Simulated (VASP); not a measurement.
Write the native input for VASP 6.6.1 that does the following.

```yaml
Task: single point
Functional: PBE
Potentials_or_basis: VASP PAW PBE potentials, release 64 (Si)
Cutoff: 400 eV
k_mesh: 2 × 2 × 2, shifted
Occupations: fermi-dirac, width 0.02 eV
Spin: no spin polarisation
Dipole_correction: no
Further_INCAR_settings: LREAL = Auto; ALGO = Normal; EDIFF = 1e-06; NBANDS = 46; ISYM = -1
```

The structure of Si lies in POSCAR:

```
Si
1.0
   -5.4309400000      5.4309400000      0.0000000000
   -5.4309400000      0.0000000000      5.4309400000
    0.0000000000      5.4309400000      5.4309400000
Si
16
Direct
    0.7504873005      0.7423329111      0.7612301922
    0.2489665693      0.7545151484      0.7517925994
    0.7527276125      0.2506717990      0.7427127716
    0.7492886130      0.7484953802      0.2579454938
    0.2589625369      0.2422326522      0.7444711229
    0.2423597020      0.7604175336      0.2493008577
    0.7461074878      0.2505582827      0.2421409553
    0.2500419817      0.2557295790      0.2456550800
    0.6235841309      0.6214043978      0.1332209525
    0.1206144793      0.6272451914      0.1278356970
    0.6198959112      0.1245527478      0.1199881604
    0.6279964426      0.6254521317      0.6335358152
    0.1121135568      0.1409844336      0.1183382619
    0.1371848152      0.6116743142      0.6278897392
    0.6309497987      0.1157660552      0.6195385145
    0.1287187853      0.1279675342      0.6244038785
```

This cell differs from its parent crystal: dynamics (nve) at 200 K, volume x 1.0, from the last frame before.

One way to write it, as run:

INCAR

```
SYSTEM = Si
ALGO = Normal ; EDIFF = 1E-6
ENCUT = 400 ; GGA = PE
GGA_COMPAT = .False. ; ISIF = 2
ISMEAR = -1 ; ISYM = -1
LASPH = .True. ; LCHARG = .False.
LREAL = Auto ; LWAVE = .False.
NBANDS = 46 ; NELM = 120
PREC = Accurate ; SIGMA = 0.02
```

KPOINTS

```
explicit points
4
Reciprocal
  0.25000000   0.25000000   0.25000000 2
  0.25000000   0.25000000   0.75000000 2
  0.25000000   0.75000000   0.25000000 2
  0.25000000   0.75000000   0.75000000 2
```

Potentials or basis: VASP PAW PBE potentials, release 64 (Si).

Run with:

```bash
$ cat potpaw_PBE.64/Si/POTCAR > POTCAR
$ mpirun -np 1 vasp_std > vasp.out
```

Results of the run:

```json
{"Pressure": "1.9 GPa", "Largest force": "1.022 eV/Å", "Band gap on the k mesh": "1.08 eV"}
```

Caveat: the atoms stand as in a frame of molecular dynamics; a shifted mesh leaves out Γ, where band edges can lie; forces of over 1 eV/Å act on the atoms, so gaps and moduli don't describe the material at rest.

Run time: 100 s on 1 thread of Intel(R) Xeon(R) Platinum 8488C (Sapphire Rapids) (shared host), peak memory 0.32 GiB.
